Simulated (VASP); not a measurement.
# CsO2 (I4/mmm) in VASP: relaxation of shape and atoms at fixed volume with PBEsol

Aim: the relaxation of shape and atoms at fixed volume of CsO2 with PBEsol.

Everything below comes from runs of VASP 6.6.1. Logs are shortened: lines on timing, memory, paths and dates and some standing lists are left out, and cuts for length are marked.

### 1 The structure

The structure is tetragonal, space group I4/mmm (No. 139). The conventional cell has a = 4.298 Å, b = 4.298 Å, c = 7.071 Å, α = 90.00°, β = 90.00°, γ = 90.00°. Cs (site symmetry 4/mmm) is surrounded by 10 O at 2.88 to 3.11 Å. O (site symmetry 4mm) is surrounded by 1 O at 1.32 Å.

### 2 Relaxation of shape and atoms at fixed volume, PBEsol

INCAR

```
SYSTEM = CsO2
  ALGO = Normal
  EDIFF = 1E-6
  EDIFFG = -0.01
  ENCUT = 600
  GGA = PS
  IBRION = 2
  ISIF = 4
  ISMEAR = 0
  LASPH = .True.
  LCHARG = .False.
  LREAL = .False.
  LWAVE = .False.
  NELM = 100
  NSW = 60
  PREC = Accurate
  SIGMA = 0.05
```

KPOINTS

```
k-points
0
Gamma
  10 10 10
  0 0 0
```

POSCAR

```
CsO2
1.0
   -2.1489283136      2.1489283136      3.5357252671
    2.1489283136     -2.1489283136      3.5357252671
    2.1489283136      2.1489283136     -3.5357252671
Cs O
1 2
Direct
    0.0000000000      0.0000000000      0.0000000000
    0.4068561010      0.4068561010      0.0000000000
    0.5931438990      0.5931438990      0.0000000000
```

Potentials or basis: VASP PAW PBE potentials, release 64 (Cs_sv, O).

Command:

```bash
cat potpaw_PBE.64/Cs_sv/POTCAR potpaw_PBE.64/O/POTCAR > POTCAR
mpirun -np 1 vasp_std > vasp.out
```

OUTCAR:

```text
SYSTEM = CsO2
   EDIFF = 1E-6
   EDIFFG = -0.01
   ENCUT = 600
   GGA = PS
   IBRION = 2
   ISIF = 4
   ISMEAR = 0
   LASPH = .True.
   LREAL = .False.
   NELM = 100
   NSW = 60
   PREC = Accurate

 ion  position               nearest neighbor table
   1  0.000  0.000  0.000-
   2  0.407  0.407  0.000-   3 1.32
   3  0.593  0.593  0.000-   2 1.32

  LATTYP: Found a body centered tetragonal cell.
 ALAT       =     4.2978566272
 C/A-ratio  =     1.6453435160

  Lattice vectors:

 A1 = (  -2.1489283136,   2.1489283136,   3.5357252671)
 A2 = (   2.1489283136,  -2.1489283136,   3.5357252671)
 A3 = (   2.1489283136,   2.1489283136,  -3.5357252671)

Analysis of symmetry for initial positions (statically):
=====================================================================
 Subroutine PRICEL returns:
 Original cell was already a primitive cell.

 Routine SETGRP: Setting up the symmetry group for a
 body centered tetragonal supercell.

 Subroutine GETGRP returns: Found 16 space group operations
 (whereof 16 operations were pure point group operations)
 out of a pool of 16 trial point group operations.

The static configuration has the point symmetry D_4h.

Analysis of symmetry for dynamics (positions and initial velocities):
=====================================================================
 Subroutine PRICEL returns:
 Original cell was already a primitive cell.

 Routine SETGRP: Setting up the symmetry group for a
 body centered tetragonal supercell.

 Subroutine GETGRP returns: Found 16 space group operations
 (whereof 16 operations were pure point group operations)
 out of a pool of 16 trial point group operations.

The dynamic configuration has the point symmetry D_4h.

 Subroutine INISYM returns: Found 16 space group operations
 (whereof 16 operations are pure point group operations),
 and found     1 'primitive' translations

----------------------------------------------------------------------------------------

                                     Primitive cell

  volume of cell :      65.3104

  direct lattice vectors                    reciprocal lattice vectors
    -2.148928314  2.148928314  3.535725267     0.000000000  0.232674118  0.141413702
     2.148928314 -2.148928314  3.535725267     0.232674118  0.000000000  0.141413702
     2.148928314  2.148928314 -3.535725267     0.232674118  0.232674118  0.000000000

  length of vectors
     4.662310474  4.662310474  4.662310474     0.272277580  0.272277580  0.329050893
[... 107 lines left out ...]
   LORBIT       =      0    0 simple, 1 ext, 2 COOP (PROOUT), +10 PAW based schemes
   GGA     = PS    functional components
   LHFCALC =     F    Hartree Fock is set to
   AEXX    =    0.0000 exact exchange contribution
   IVDW    =     0    specifies the selected vdW correction
   LEPSILON=     F    determine dielectric tensor
   LRPA    =     F    only Hartree local field effects (RPA)
 conjugate gradient relaxation of ions
 non-spin polarized calculation
 Gauss-broadening in eV      SIGMA  =   0.05
  energy-cutoff  :      600.00
  volume of cell :       65.31
 maximum number of plane-waves:      2206
 NGX is ok and might be reduce to    40
   NGX = 19   NGY = 19   NGZ = 19

--------------------------------------- Ionic step        1  -------------------------------------------

 number of electron      21.0000005 magnetization

 Free energy of the ion-electron system (eV)
  ---------------------------------------------------
  ext. energy  EPLUGINS =         0.00000000
  ---------------------------------------------------
  free energy    TOTEN  =       -13.83869342 eV

  energy without entropy =      -13.82643542  energy(sigma->0) =      -13.83256442

------------------------ aborting loop because EDIFF is reached ----------------------------------------

  FORCE on cell =-STRESS in cart. coord.  units (eV):
  Direction    XX          YY          ZZ          XY          YZ          ZX
  --------------------------------------------------------------------------------------
  -------------------------------------------------------------------------------------
  Total        0.1631321      0.1631321      1.2986975      0.0000000      0.0000000     -0.0000000
  in kB        4.0019126      4.0019126     31.8592997      0.0000000      0.0000000     -0.0000000
  external PRESSURE =      13.2877083 kB  Pullay stress =       0.0000000 kB
[... 98 lines left out ...]
--------------------------------------- Ionic step        4  -------------------------------------------

 number of electron      21.0000005 magnetization

 Free energy of the ion-electron system (eV)
  ---------------------------------------------------
  ext. energy  EPLUGINS =         0.00000000
  ---------------------------------------------------
  free energy    TOTEN  =       -13.84722535 eV

  energy without entropy =      -13.83477304  energy(sigma->0) =      -13.84099919

 E-fermi :   0.8172     XC(G=0):  -8.8044

 val. band max:        0.8163149170   @ k =  -0.3000  -0.3000   0.2000
 cond. band min:       0.8209866379   @ k =  -0.2000   0.4000   0.1000
 fundamental gap:      0.0046717210
 Fermi energy:         0.8171859470

 k-point     1 :       0.0000    0.0000    0.0000
  band No.  band energies     occupation
      1     -22.5017      2.00000
      2     -19.4153      2.00000
      3     -13.0646      2.00000
      4      -6.3695      2.00000
      5      -6.3695      2.00000
      6      -6.0580      2.00000
      7      -5.7278      2.00000
      8      -3.8448      2.00000
      9      -3.8448      2.00000
     10       0.3936      2.00000
     11       0.3936      2.00000
     12       5.1270      0.00000
     13       6.1236      0.00000
     14       8.2115      0.00000
[... 377 lines left out ...]
      1     -22.4051      2.00000
      2     -19.4440      2.00000
      3     -13.1402      2.00000
      4      -7.2423      2.00000
      5      -6.9547      2.00000
      6      -6.6187      2.00000
      7      -4.6710      2.00000
      8      -4.0631      2.00000
      9      -3.5268      2.00000
     10       0.4118      2.00000
     11       0.7716      1.80234
     12       6.3119      0.00000
     13       7.4170      0.00000
     14       7.6637      0.00000

 [... further k-points ...]

------------------------ aborting loop because EDIFF is reached ----------------------------------------

  FORCE on cell =-STRESS in cart. coord.  units (eV):
  Direction    XX          YY          ZZ          XY          YZ          ZX
  --------------------------------------------------------------------------------------
  -------------------------------------------------------------------------------------
  Total        0.1839144      0.1839144      0.1543535      0.0000000      0.0000000      0.0000000
  in kB        4.5117397      4.5117397      3.7865578      0.0000000      0.0000000      0.0000000
  external PRESSURE =       4.2700124 kB  Pullay stress =       0.0000000 kB
[... 18 lines left out ...]
  FREE ENERGIE OF THE ION-ELECTRON SYSTEM (eV)
  ---------------------------------------------------
  free  energy   TOTEN  =       -13.8472253503 eV

  energy  without entropy=      -13.8347730362  energy(sigma->0) =      -13.84099919

 reached required accuracy - stopping structural energy minimisation
```

It took 3.5 min on 1 thread of Intel Xeon Platinum 8488C (Sapphire Rapids), shared host; peak memory 0.31 GiB.

What came out:

```yaml
Free_energy: -13.8472 eV
Energy_gained_by_relaxing: 2.8 meV/atom
Ionic_steps: 4
Pressure_after_relaxing: 0.4 GPa
Band_gap_on_the_k_mesh: none (metal or under the smearing width)
```

The path:
```csv
step,energy change (eV),largest force (eV/Å),pressure (GPa),volume (Å³)
1,0.0000,0.8769,1.33,65.31
2,0.1082,2.6119,-2.33,65.31
3,-0.0085,0.0341,0.41,65.31
4,-0.0085,0.0002,0.43,65.31
```

Final structure:
```yaml
crystal:
  lattice:
    - [-2.14645, 2.14645, 3.54390]
    - [2.14645, -2.14645, 3.54390]
    - [2.14645, 2.14645, -3.54390]
  atoms:
    - { symbol: Cs, position: [0.00000, 0.00000, 0.00000] }
    - { symbol: O, position: [0.40566, 0.40566, 0.00000] }
    - { symbol: O, position: [0.59434, 0.59434, 0.00000] }
```

Caveat: the PAW data sets were made with another functional, which shifts forces and pressure a little; an odd number of electrons without spin polarisation forces a metal; a magnetic or distorted state may lie lower. The run has no spin-orbit coupling, so splittings on Cs are missing.
